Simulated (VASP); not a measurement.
**Core-hole spectrum of Li2O**

Wanted: the near-edge structure of Li2O. The cell has space group R-3m. The start is a cell from a database of measured crystal structures.

Method: LDA; plane waves and PAW (O, O, Li_sv), in the first sound run; inputs show where later runs differ, in VASP 6.6.1.

Report form: the programs' logs are mostly left out.

## Step 1: The structure

It takes space group R-3m (No. 166, trigonal). The conventional cell has a = 3.624 Å, b = 3.624 Å, c = 7.970 Å, α = 90.00°, β = 90.00°, γ = 120.00°. Nearest to O lie 8 Li at 1.99 to 2.20 Å. Nearest to Li lie 4 O at 1.99 to 2.20 Å. Farther neighbours and most contacts between anions are not listed.

## Step 2: Supercell without a hole

The cell without a hole gives, with ICORELEVEL = 1, the Kohn-Sham core levels of the initial state. It is a supercell, which puts a hole 5.7 Å from its nearest image.

INCAR

```
SYSTEM = Li2O
PREC = Accurate
ENCUT = 500
EDIFF = 1E-05
NELM = 100
ISMEAR = 0
SIGMA = 0.05
LREAL = .FALSE.
ALGO = Normal
GGA = CA
NBANDS = 54
LWAVE = .FALSE.
LCHARG = .FALSE.
KPAR = 2
NCORE = 4
ICORELEVEL = 1
```

POSCAR

```
Li2O
1.0
    0.0000000000      2.0923173756      5.3133333334
   -5.4360000000     -1.0461586878     -2.6566666667
    0.0000000000     -6.2769521266      0.0000000000
O O Li
1 5 12
Direct
    0.1666666667      0.3333333333      0.5000000000
    0.3333333333      0.6666666667      0.0000000000
    0.8333333333      0.6666666667      0.5000000000
    0.0000000000      0.0000000000      0.0000000000
    0.5000000000      0.0000000000      0.5000000000
    0.6666666667      0.3333333333      0.0000000000
    0.2916666667      0.3333333333      0.8750000000
    0.4583333333      0.6666666667      0.3750000000
    0.9583333333      0.6666666667      0.8750000000
    0.1250000000      0.0000000000      0.3750000000
    0.6250000000      0.0000000000      0.8750000000
    0.7916666667      0.3333333333      0.3750000000
    0.5416666667      0.3333333333      0.6250000000
    0.7083333333      0.6666666667      0.1250000000
    0.2083333333      0.6666666667      0.6250000000
    0.3750000000      0.0000000000      0.1250000000
    0.8750000000      0.0000000000      0.6250000000
    0.0416666667      0.3333333333      0.1250000000
```

KPOINTS

```
Automatic mesh
0
Gamma
3 3 3
0 0 0
```

PAW data sets: O, O and Li_sv (PBE family, release 64).

On the command line:

```console
mpirun -np 8 vasp_std
```

The job ended after 15 s (8 MPI ranks of AMD EPYC 7R43, shared host; peak memory 1.1 GiB; 1.9 min of CPU time).

The PAW data sets were made with PBE, though LDA sets exist; this is a small mismatch.

This step gave:

| Quantity | Value |
| --- | --- |
| free energy (TOTEN) | -91.7978 eV |
| Fermi energy | 0.4837 eV |
| pressure | -14.83 GPa |

## Step 3: K edge, Wyckoff site O a, full hole

This step: supercell core-hole method, LDA, full hole; plane waves and PAW (O, O, Li_sv) (VASP 6.6.1).

One core electron is taken from the first atom, which POSCAR lists as a species of its own, and NELECT stays that of the neutral valence shell, so the cell is charged against a background. NBANDS covers the range above the edge. The first density still holds the charge taken from the core, which is what the BRMIX lines of the log report.

INCAR

```
SYSTEM = Li2O
PREC = Accurate
ENCUT = 500
EDIFF = 1E-06
NELM = 100
ISMEAR = 0
SIGMA = 0.05
LREAL = .FALSE.
ALGO = Normal
GGA = CA
NBANDS = 144
LWAVE = .FALSE.
LCHARG = .FALSE.
KPAR = 2
ICORELEVEL = 2
CLNT = 1
CLN = 1
CLL = 0
CLZ = 1
CH_LSPEC = .TRUE.
CH_NEDOS = 1500
CH_SIGMA = 0.5
NELECT = 72
```

POSCAR is that of step 2.

KPOINTS is that of step 2.

On the command line:

```console
mpirun -np 8 vasp_std
```

The job ended after 51 s (8 MPI ranks; peak memory 1.4 GiB; 6.6 min of CPU time).

Numbers from this step:

```yaml
free_energy_toten: -235.9351 eV
fermi_energy: 0.8547 eV
```

Smoothed further by a Gaussian, to a width of roughly 1 to 1.2 eV in all; heights scale with one over the cell volume; the energy axis is the program's own, and the fall at its high end is where NBANDS ends. The imaginary dielectric function times 10^5 by photon energy; read off at these points:

| photon energy (eV) | xx | yy | zz |
| --- | --- | --- | --- |
| 513.0 | 4.6e-5 | 0 | 0 |
| 514.0 | 0.0130 | 0.00746 | 0.0145 |
| 515.0 | 0.0759 | 0.0388 | 0.114 |
| 516.0 | 0.0112 | 0.00508 | 0.0226 |
| 517.0 | 2.0e-4 | 2.4e-4 | 2.4e-4 |
| 518.0 | 0.112 | 0.129 | 0.0701 |
| 519.0 | 4.06 | 3.52 | 1.82 |
| 520.0 | 23.0 | 22.7 | 10.7 |
| 520.6 | 32.3 | 34.5 | 19.0 |
| 521.0 | 29.8 | 30.9 | 20.9 |
| 522.0 | 12.1 | 8.61 | 9.28 |
| 523.0 | 10.8 | 11.3 | 5.45 |
| 524.0 | 29.5 | 29.8 | 16.4 |
| 524.8 | 36.7 | 38.5 | 36.0 |
| 525.0 | 36.5 | 38.6 | 43.4 |
| 525.6 | 28.7 | 29.9 | 54.3 |
| 526.0 | 20.3 | 19.7 | 45.2 |
| 527.0 | 5.55 | 5.86 | 13.3 |
| 528.0 | 1.94 | 1.95 | 2.29 |
| 529.0 | 4.30 | 4.43 | 1.70 |
| 530.0 | 5.08 | 5.01 | 6.24 |
| 531.0 | 4.07 | 4.23 | 11.3 |
| 532.0 | 5.13 | 4.76 | 5.77 |
| 533.0 | 3.68 | 4.35 | 5.93 |
| 534.0 | 13.8 | 12.7 | 13.0 |
| 534.5 | 17.0 | 13.0 | 11.5 |
| 535.0 | 14.3 | 12.0 | 9.41 |
| 536.0 | 14.4 | 18.1 | 9.90 |
| 536.8 | 17.1 | 16.3 | 9.56 |
| 537.0 | 16.5 | 14.6 | 8.77 |
| 538.0 | 7.30 | 7.35 | 11.4 |
| 539.0 | 2.32 | 4.05 | 17.9 |
| 540.0 | 3.85 | 4.01 | 14.6 |
| 541.0 | 7.52 | 7.50 | 7.74 |
| 542.0 | 9.18 | 8.38 | 3.90 |
| 543.0 | 9.06 | 9.09 | 3.83 |
| 544.0 | 8.59 | 8.26 | 4.42 |
| 545.0 | 7.73 | 5.83 | 5.13 |
| 546.0 | 5.30 | 7.05 | 5.76 |
| 547.0 | 5.32 | 5.29 | 7.87 |
| 548.0 | 7.59 | 7.93 | 10.5 |
| 549.0 | 9.39 | 10.4 | 9.19 |
| 550.0 | 10.4 | 9.85 | 7.79 |
| 550.5 | 11.1 | 10.1 | 7.54 |
| 551.0 | 10.5 | 9.38 | 8.75 |
| 552.0 | 5.80 | 5.66 | 7.34 |
| 553.0 | 1.52 | 1.21 | 0.849 |
| 554.0 | 0.0907 | 0.0365 | 0.0125 |
| 555.0 | 1.9e-4 | 4.5e-5 | 0 |

The smoothed xx curve reaches a tenth of its top at about 519 eV.

## Step 4: K edge, Wyckoff site O a, no hole

This step: supercell core-hole method, LDA, no hole; plane waves and PAW (O, O, Li_sv) (VASP 6.6.1).

With CLZ = 0 the final states feel no hole, which shows what the hole does. NBANDS covers the range above the edge.

Changes to INCAR since step 3:

```diff
@@ -18,3 +18,3 @@
 CLL = 0
-CLZ = 1
+CLZ = 0
 CH_LSPEC = .TRUE.
@@ -22,2 +22 @@
 CH_SIGMA = 0.5
-NELECT = 72
```

POSCAR is that of step 3.

KPOINTS is that of step 3.

On the command line:

```console
mpirun -np 8 vasp_std
```

Run time: 62 s. Hardware: 8 MPI ranks; peak memory 1.4 GiB; 8.2 min of CPU time.

This step gave:

| Item | Value |
| --- | --- |
| free energy (TOTEN) | -91.7978 eV |
| Fermi energy | 0.4234 eV |
| pressure | -14.80 GPa |

Smoothed further by a Gaussian, to a width of roughly 1 to 1.2 eV in all; heights scale with one over the cell volume; the energy axis is the program's own, and the fall at its high end is where NBANDS ends. The imaginary dielectric function times 10^5 by photon energy; read off at these points:

| photon energy (eV) | xx | yy | zz |
| --- | --- | --- | --- |
| 517.0 | 0 | 7.2e-5 | 0 |
| 518.0 | 0.0701 | 0.0743 | 0.0553 |
| 519.0 | 3.27 | 3.22 | 2.23 |
| 520.0 | 14.2 | 14.4 | 9.62 |
| 521.0 | 29.2 | 29.0 | 18.5 |
| 522.0 | 14.6 | 14.1 | 9.14 |
| 523.0 | 6.70 | 7.30 | 4.31 |
| 524.0 | 18.9 | 18.1 | 6.68 |
| 525.0 | 35.2 | 36.3 | 13.0 |
| 526.0 | 63.4 | 63.1 | 45.5 |
| 526.8 | 35.3 | 35.2 | 75.0 |
| 527.0 | 25.9 | 25.7 | 69.3 |
| 528.0 | 4.82 | 4.51 | 11.6 |
| 529.0 | 7.42 | 8.33 | 3.56 |
| 530.0 | 8.31 | 7.76 | 8.06 |
| 531.0 | 6.40 | 5.91 | 15.2 |
| 532.0 | 6.96 | 7.09 | 10.3 |
| 533.0 | 3.08 | 4.14 | 5.96 |
| 534.0 | 11.9 | 11.0 | 15.2 |
| 535.0 | 13.8 | 12.8 | 12.1 |
| 536.0 | 14.9 | 18.0 | 9.26 |
| 537.0 | 24.5 | 22.1 | 10.4 |
| 537.2 | 24.9 | 21.3 | 9.48 |
| 538.0 | 14.6 | 13.9 | 9.69 |
| 539.0 | 4.15 | 5.46 | 19.4 |
| 540.0 | 3.92 | 4.62 | 22.2 |
| 540.4 | 5.57 | 4.91 | 22.9 |
| 541.0 | 6.97 | 6.89 | 17.6 |
| 542.0 | 9.26 | 8.32 | 6.43 |
| 543.0 | 10.5 | 10.2 | 4.93 |
| 543.3 | 10.8 | 11.2 | 4.65 |
| 544.0 | 9.92 | 11.5 | 4.85 |
| 545.0 | 8.96 | 6.75 | 5.62 |
| 546.0 | 5.96 | 7.89 | 5.73 |
| 547.0 | 5.49 | 5.59 | 7.90 |
| 548.0 | 7.93 | 6.81 | 10.8 |
| 549.0 | 8.73 | 10.8 | 10.6 |
| 550.0 | 9.51 | 9.03 | 10.1 |
| 550.8 | 12.6 | 9.14 | 9.64 |
| 551.0 | 12.4 | 9.48 | 9.77 |
| 552.0 | 7.50 | 6.85 | 8.27 |
| 553.0 | 1.58 | 1.08 | 0.952 |
| 554.0 | 0.0584 | 0.0227 | 0.0107 |
| 555.0 | 8.5e-5 | 0 | 0 |

The smoothed xx curve reaches a tenth of its top at about 519 eV.

## Step 5: Summary

This step: supercell core-hole method, LDA; plane waves and PAW (VASP 6.6.1).

Derived from the runs above.

Core-hole runs:

| site | hole | cost (core minutes) |
| --- | --- | --- |
| O a | full hole | 6.8 |
| O a | no hole | 8.27 |

## Step 6: What came out

```
K edge of O a, full hole : xx reaches a tenth of its top at 518.96 eV on the program's axis; share within the next 5 eV of the next 20 eV: 35 %
K edge of O a, no hole   : xx reaches a tenth of its top at 519.36 eV on the program's axis; share within the next 5 eV of the next 20 eV: 25 %
```

In words: The O K edge, for light polarised along x, reaches a tenth of its top at 518.96 eV on the program's axis. That mark passes over any weaker pre-edge, and only dipole transitions enter. In the charged run (full hole) weight just under or at the onset may be a state bound to the hole or the highest filled band counted as a final state; this wasn't checked, so onset and share of that run are in doubt. Share of the first 20 eV of absorption, for light polarised along x, that lies within 5 eV of each run's own onset: 25 % with no hole and 35 % with full hole. One site of the element was run (Wyckoff letter a). With 18 atoms and a 3×3×3 mesh the peak shapes still carry the imprint of the mesh, and the holes are close enough to feel one another. The fall at the high end is where NBANDS ends. The other core electrons stay frozen, so neither the program's energy axis nor the change of TOTEN is an excitation energy; spectra are aligned at the onset when set beside measurement. The given cell is kept, although it stands at -14.8 GPa at LDA and ENCUT = 500 eV, which holds the mismatch of the given cell with this functional, any error of the entry itself and any basis-set error. The atoms weren't relaxed and carry forces of up to 0.15 eV/Å at LDA in the cell without a hole, so the numbers belong to the given coordinates, and a relaxation would change them. Not tabulated here, as repeats of values shown or as unfit to read for their mesh, reference level or band range: gaps (K edge, supercell without a hole); pressures of a box with vacuum or a charge (K edge).

[Lines on the potential files, build, host, timing and source positions are cut from VASP's logs without a mark.]

[Logs are printed without paths, hosts, clocks, repeated set-up lines and the standing remarks that a program may print on its own settings, such as how far it seeks lower states.]

[Hosts, paths, dates, database ids (printed as entryN), source tags and the programs' standing remarks are cut or masked in the printed files.]
